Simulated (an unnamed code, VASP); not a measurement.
# Cross-check of YVO4 between VASP and the unnamed code, part 2 of 2

Wanted: the spread between two codes on one cell, functional and k mesh. The cell is taken from a series of runs on this material, whose earlier steps may have relaxed, scaled, displaced or heated it; both programs get it as it stands.

VASP 6.6.1 and the unnamed code.

So far: The structure; VASP: single point, HSE06 form with 35 % exact exchange.

### 3. The unnamed code: single point, HSE06 form with 35 % exact exchange

Level of this step: the unnamed code beside VASP: Kohn-Sham DFT, plane waves, HSE06 form with 35 % exact exchange (unnamed code).

The unnamed code runs on its PAW soft_1 files.

The same cell, functional and mesh now go to the unnamed code.

File input.yaml:

```yaml
crystal:
  checkpoint: "../qm1_M1_trap.hrelax.run"
  host: checkpoint
basis:
  ecutwfc: 420
  xc_grid: 2
hamiltonian:
  xc: { preset: hse06, exx: 0.35 }
  pseudopotentials: { kind: paw, paw: { folder: soft_1 } }
kpoints:
  mp_grid: { grid: [1, 1, 1] }
scf:
  occupations: { method: fixed }
  max_iter: 80
output:
  forces: true
  charged_corrections:
    epsilon: [4.01, 4.01, 4.89]
    static_epsilon: [9.78, 9.78, 15.47]
    defect_position: [0.5, 0.5, 0.5]
  eigenvalues: true
  eigenstates: { localisation: true }
  populations: true
checkpoint:
  write: "../qm1_M1_trap.hyb.at_q0.run"
  compress: false
  write_wavefunctions: false
  write_every: 100000
```

Run with:

```
$ dft run input.yaml --threads 8 --pin off --max-ram 17899MiB --backend cpu --events-out ev --progress --plain --runs-dir out
```

Numbers of over 12 decimals in the logs are rounded to 6 here.

Output:

```text
crystal.checkpoint: the structure is that of <dir>, a `relax` run, at its step 8: its result, under {"exchange":"pbe","correlation":"pbe","exx":{"coeff":0.35,"omega":0.207870}} at a charge of -1 e; 48 atoms read, 0 with a starting moment; this deck's charge is 0 e; the starting moments of 1 of its atoms are not taken as saved; no density is read with it (checkpoint.read); crystal.structure_sha256 for this input is
exact exchange: scf.exx.singularity resolves to wigner_seitz, which cuts the screened interaction at the faces of the exchange supercell's Wigner-Seitz cell, so that each pair interacts once, at the shortest of its separations (the periodic images that this leaves out come, for a point-like exchange hole, to about 0.030 eV on a filled level). The cut falls within the interaction's reach, and what an exchange supercel [...]
Engine: dft, aarch64-unknown-linux-gnu
Pseudopotentials: kind: paw
Pseudopotential: Y, paw, valence charge 11, recommended cutoff 420 eV (normal), soft_1/Y.paw
Pseudopotential: V, paw, valence charge 13, recommended cutoff 420 eV (normal), soft_1/V.paw
Pseudopotential: O, paw, valence charge 6, recommended cutoff 420 eV (normal), soft_1/O.paw
Functional definition: unnamed
  parameter a_1 = 0.35
  parameter omega_1 = 0.207870/angstrom
  exchange = pbe_x + (-a_1)*pbe_x_sr(omega_1) + a_1*exact_x_sr(omega_1)
  correlation = pbe_c
davidson cushion auto → on  (no smearing: the cushion is to keep the highest requested band from converging to the state above it; pin scf.eigensolver.cushion to override)
Crystal: 48 atoms, lattice volume = 630.549 Å³
Basis set: ecut = 420 eV, 12281 PW (Γ), exchange–correlation on 128×128×144 points (8 copies of the dense FFT grid, shifted against one another)
Bands: 240, of which v1, the nominal top of the filled ones, is band 192 counted from 1 (191 counted from 0)
Symmetry: 1 space group operations
Space group: P1 (ITA 1), of the structure as read, at distance tolerance 8.6e-5 Å
k-points: 1
Non-local potential: Y, projectors of the file, l = 0: 3, l = 1: 2, l = 2: 2, l = 3: 1
Non-local potential: V, projectors of the file, l = 0: 3, l = 1: 2, l = 2: 3, l = 3: 1
Non-local potential: O, projectors of the file, l = 0: 2, l = 1: 2, l = 2: 1
PAW form: soft (Blöchl's): semilocal exchange-correlation on the pseudo side does not see the compensation charge
PAW frozen core: Y, regenerated for the run's functional, and the local potential with it (the file was generated under x = pbe(κ = 0.804, μ = 0.219515), c = pbe(β = 0.066725))
PAW frozen core: V, regenerated for the run's functional, and the local potential with it (the file was generated under x = pbe(κ = 0.804, μ = 0.219515), c = pbe(β = 0.066725))
PAW frozen core: O, regenerated for the run's functional, and the local potential with it (the file was generated under x = pbe(κ = 0.804, μ = 0.219515), c = pbe(β = 0.066725))
PAW one-centre angular grid: Y, 590 points (default); XC on 64 Gauss nodes
PAW one-centre angular grid: V, 590 points (default); XC on 64 Gauss nodes
PAW one-centre angular grid: O, 110 points (default); XC on 96 Gauss nodes
Initial density: superposition of atomic densities (chi_scale 0.1, normalization cell, long waves kept (reshape's long-wave potential 0.05 eV rms))
Initial wavefunctions: pseudopotential atomic-orbital guess
Functional: x = pbe(κ = 0.804, μ = 0.219515), c = pbe(β = 0.066725), warm-up for x = pbe(κ = 0.804, μ = 0.219515) + 0.35 (exact − pbe) at short range (hse, ω = 0.207870 Å⁻¹), c = pbe(β = 0.066725)
SCF iter   1: F=—  HF=-72317.768825 eV  |F-HF|=—  |Δ(HF+E_count)|=         —  Δρ=5.51e-2  dr2=2.26e1  ethr=1.00e-1  ⟨swp⟩=4.0  Hψ=754  notcnv=0
preconditioner: auto → none  [insulator: Δε(μ)=2.523 eV  Ē_g=12.979 eV  n_scr=164 (ndim 8)  ℏωp=25.8 eV  f_vac=0.000]
SCF iter   2: F=—  HF=-72313.877549 eV  |F-HF|=—  |Δ(HF+E_count)|=    3.89e0  Δρ=3.68e-2  dr2=1.00e1  ethr=5.88e-3  ⟨swp⟩=4.0  Hψ=667  notcnv=0
[...]
Exchange kernel: α = 0.3500, screened, ω = 0.2079 Å⁻¹, Wigner–Seitz truncation, v(0) = 835.3751 eV·Å³, q-mesh 1×1×1, nearest image of the exchange supercell L = 9.46 Å, pair-density grid 40×40×40, without the augmentation charges, whose exchange is taken in its separable form (sized by the pseudopotential files, 54×54×54 at the most)
Frozen-core exchange: fock
SCF iter   1: F=—  HF=-72318.971443 eV  |F-HF|=—  |Δ(HF+E_count)|=         —  Δρ=4.19e-6  dr2=8.40e-8  ethr=6.62e-10  ⟨swp⟩=7.0  Hψ=573  notcnv=0
preconditioner: auto → none  [insulator: Δε(μ)=4.412 eV  Ē_g=16.155 eV  n_scr=164 (ndim 8)  ℏωp=25.8 eV  f_vac=0.080]
SCF iter   2: F=—  HF=-72318.971443 eV  |F-HF|=—  |Δ(HF+E_count)|=   2.08e-8  Δρ=3.81e-6  dr2=8.73e-8  ethr=2.00e-11  ⟨swp⟩=9.0  Hψ=752  notcnv=0
SCF iter   3: F=-72318.971443 eV  HF=-72318.971443 eV  |F-HF|=9.39e-9  |Δ(HF+E_count)|=   1.05e-8  Δρ=1.67e-6  dr2=1.21e-8  ethr=2.00e-11  ⟨swp⟩=8.0  Hψ=603  notcnv=0
SCF 4 converged in 3 iterations: F = -72318.971443 eV  dr2 = 1.21e-8
  Residual-converged pass: ⟨swp⟩=2.0  Hψ=473  notcnv=0  max |occ|·‖R‖ = 2.2e-6 eV (tolerance 3.2e-6 eV)  dr2=1.23e-8  dr2_onsite=1.30e-9  max |Δocc| = 0.0e0
hybrid outer 3: dexx = +3.227e-8 eV, tail = 2.72e-8 eV, Δε = 1.73e-4 eV (about 4.32e-5 eV left of the loop's levels), ΔF = 5.77e-4 eV/Å (tail 4.22e-4)
the search or the solves at the SCF's close seem to have found levels that the self-consistency loop had missed (the run counts 1). By its estimate they hold under 1e-12 electrons; where the run keeps them, the occupations were computed again with them
hybrid SCF converged: 3 outer / 23 inner (+9 warm-up), last move |dexx| = 3.23e-8 eV, tail = 2.72e-8 eV
Stability not checked: this state was not tested for a lower state beside it, because the functional holds exact exchange (a hybrid, or Hartree-Fock), whose exchange loop this test does not read (fock_operator; see scf.lower_state_search)
Free energy (F): -72318.971443 eV
Frozen-core exchange: fock
Harris-Foulkes:  -72318.971443 eV  (|F-HF|=9.39e-9)
Internal energy: -72318.971443 eV  (E = F + TS)
E sigma→0 (E₀):  -72318.971443 eV
Fermi energy:    5.014158 eV
--- Per-component energies (eV) ---
  E_band       = -4551.626083
  E_kinetic    = 10334.209872
  E_local      = -29608.960446  (includes V_loc(G=0)·N_el)
  E_nonlocal   = 2416.006660
  E_hartree    = 11260.634769
  E_xc         = -3363.528534
  E_vxc        = -4102.215768  (∫ρ·V_xc dr)
  E_exx        = -1695.305336  (= α·E_x^exact, valence–valence)
  E_paw        = -36320.340533  (= ΣΔE_a)
  E_vpaw       = -2721.362261  (= ΣTr[D̂ρ^β])
  E_aug_tail   = 0.034706  (compensation charges beyond the density's cutoff)
  E_ewald      = -25334.253088
  E_core_change = -7.469514  (= ΣΔE_core)
  E_smearing   = -0.000000  (= −TS)
  E_closure    = 0.000000  (closes the sum)
  Σ components = -72318.971443   (vs F -72318.971443, Δ=1.46e-11)
--- Forces (eV/Å), atoms counted from 1 ---
  atom   1  Y      0.00284096    -0.00007943    -1.59680547
  atom   2  Y      0.00019192     0.01470543    -0.00105172
  atom   3  Y      0.00602475    -0.00018306     1.59346999
  atom   4  Y      0.00236523    -0.00175691    -0.00217087
  atom   5  Y      1.20776732    -0.00384389     0.15770730
  atom   6  Y     -0.00046416     1.23314068    -0.14611298
  atom   7  Y     -1.23357758    -0.00630968     0.15333405
  atom   8  Y     -0.00002520    -1.22883802    -0.14460677
  atom   9  V     -0.00849016    -0.00983654     0.00736260
  atom  10  V     -0.03268874     0.00824700    -0.01706396
  atom  11  V     -0.00461121    -0.01596699     0.00795755
  atom  12  V     -0.00975298     0.00174521    -0.01444797
  atom  13  V     -0.00189825    -0.23805701    -0.13189070
  atom  14  V     -0.25299886     0.01343847     0.11996311
  atom  15  V     -0.00182136     0.23825359    -0.12371061
  atom  16  V      0.27269126     0.00804293     0.13820434
  atom  17  O      0.30573383    -0.00110330     0.06980358
  atom  18  O     -0.14092189    -0.16279136    -0.02716324
  atom  19  O      0.20133989     0.00164831    -0.33535296
  atom  20  O     -0.14689376     0.16000278    -0.02305969
  atom  21  O     -0.06088518     0.14847998    -0.05479770
  atom  22  O      0.01006525    -2.41184459     2.60747517
  atom  23  O      0.06314263     0.14903335    -0.05777329
  atom  24  O     -0.00093929     0.08155379    -0.14960684
[...]
atom  41  O     -0.13601536    -0.06543690     0.04319966
  atom  42  O      2.42865813    -0.00322240    -2.59530839
  atom  43  O     -0.13583249     0.06750970     0.04438036
  atom  44  O     -0.05728038     0.00109550     0.14140750
  atom  45  O     -0.00188525    -0.21138485     0.32779408
  atom  46  O      0.16775610     0.13870324     0.03655514
  atom  47  O     -0.00204932    -0.31222089    -0.05674178
  atom  48  O     -0.16782919     0.15545560     0.02557851
  max |Σ_I F_I| component: 4.17e-6 eV/Å
--- Band table (eV) ---
  k-point 0: bands = [... 188 lower, 4.6008, 4.6011, 4.6030, 5.0142, 9.4266, 9.6807, 10.1961, 10.5670, ... 44 higher]
--- Löwdin populations: 48 sites ---
  site symbol       q [e]
     0      Y      9.6647
     1      Y      9.6579
     2      Y      9.6640
     3      Y      9.6579
     4      Y      9.6568
     5      Y      9.6566
     6      Y      9.6566
     7      Y      9.6566
     8      V     11.3373
     9      V     11.2941
    10      V     11.3373
    11      V     11.3415
    12      V     11.3400
    13      V     11.3401
    14      V     11.3400
    15      V     11.3401
    16      O      6.7040
    17      O      6.7072
    18      O      6.6936
    19      O      6.7073
    20      O      6.7029
    21      O      6.6734
    22      O      6.7030
    23      O      6.7152
[...]
40      O      6.7034
    41      O      6.6733
    42      O      6.7033
    43      O      6.7155
    44      O      6.6938
    45      O      6.7071
    46      O      6.7036
    47      O      6.7072
  spilling = 0.004248 (of n_electrons = 384.000000)
```

Elapsed: 50 s, on 8 threads of Arm Neoverse V2, shared host; peak memory 1.5 GiB.

### 4. Comparison

Known differences besides the potentials themselves: exact exchange at q = 0 is treated differently, which shows on coarse meshes; VASP keeps PBE cores, the unnamed code makes them for the functional; fixed occupations in the unnamed code, narrow Gaussian smearing in VASP; the cutoff is 420 eV in the unnamed code and 520 eV in VASP (PREC = Accurate, projectors in real space); VASP takes a coarser grid for exact exchange (PRECFOCK = Fast). Total energies have different zeros and are not compared.

Compared:

```csv
quantity,unnamed code,VASP,difference
gap on the k mesh (eV),4.412,4.413,0.000
```

Forces on 10 of the 48 atoms, those with the largest forces and the largest differences (eV/Å; atoms numbered as in POSCAR):

```csv
atom,"unnamed code x, y, z","VASP x, y, z"
Y1,"0.003, 0.000, -1.597","0.003, 0.000, -1.593"
Y3,"0.006, 0.000, 1.593","0.006, 0.000, 1.589"
Y7,"-1.234, -0.006, 0.153","-1.234, -0.007, 0.153"
O19,"0.201, 0.002, -0.335","0.387, 0.001, -0.465"
O22,"0.010, -2.412, 2.607","0.009, -2.296, 2.522"
O25,"0.007, 2.401, 2.608","0.007, 2.285, 2.524"
O30,"-0.208, 0.000, -0.345","-0.397, -0.002, -0.474"
O36,"0.000, 0.212, 0.329","0.001, 0.400, 0.457"
O37,"-2.405, 0.002, -2.591","-2.288, 0.002, -2.506"
O42,"2.429, -0.003, -2.595","2.312, -0.003, -2.510"
```

The forces differ by 95 meV/Å r.m.s., which is 14.4 % of the r.m.s. force of 0.657 eV/Å (both taken over all components). A gap on the mesh is an upper bound, since the band edges may lie between its points.

### 5. Results

```yaml
r_m_s_force_difference_single_point_hse06_form_with_35_exact_exchange: 14 % of the r.m.s. force
```

In words: The r.m.s. force difference is 14 % of the r.m.s. force (single point, HSE06 form with 35 % exact exchange), beyond the 3 % picked in this series as the mark of a large difference. What causes the difference of the single point, HSE06 form with 35 % exact exchange pair stays open here. How closely two codes agree says nothing of how well the functional describes the real material.

[Lines on the potential files, build, host, timing and source positions are cut from VASP's logs without a mark.]

[Logs are printed without paths, hosts, clocks, repeated set-up lines and the standing remarks that a program may print on its own settings, such as how far it seeks lower states.]

[Hosts, paths, dates, database ids (printed as entryN), source tags and the programs' standing remarks are cut or masked in the printed files.]

[VASP runs that did not converge can be left out without a line of their own.]
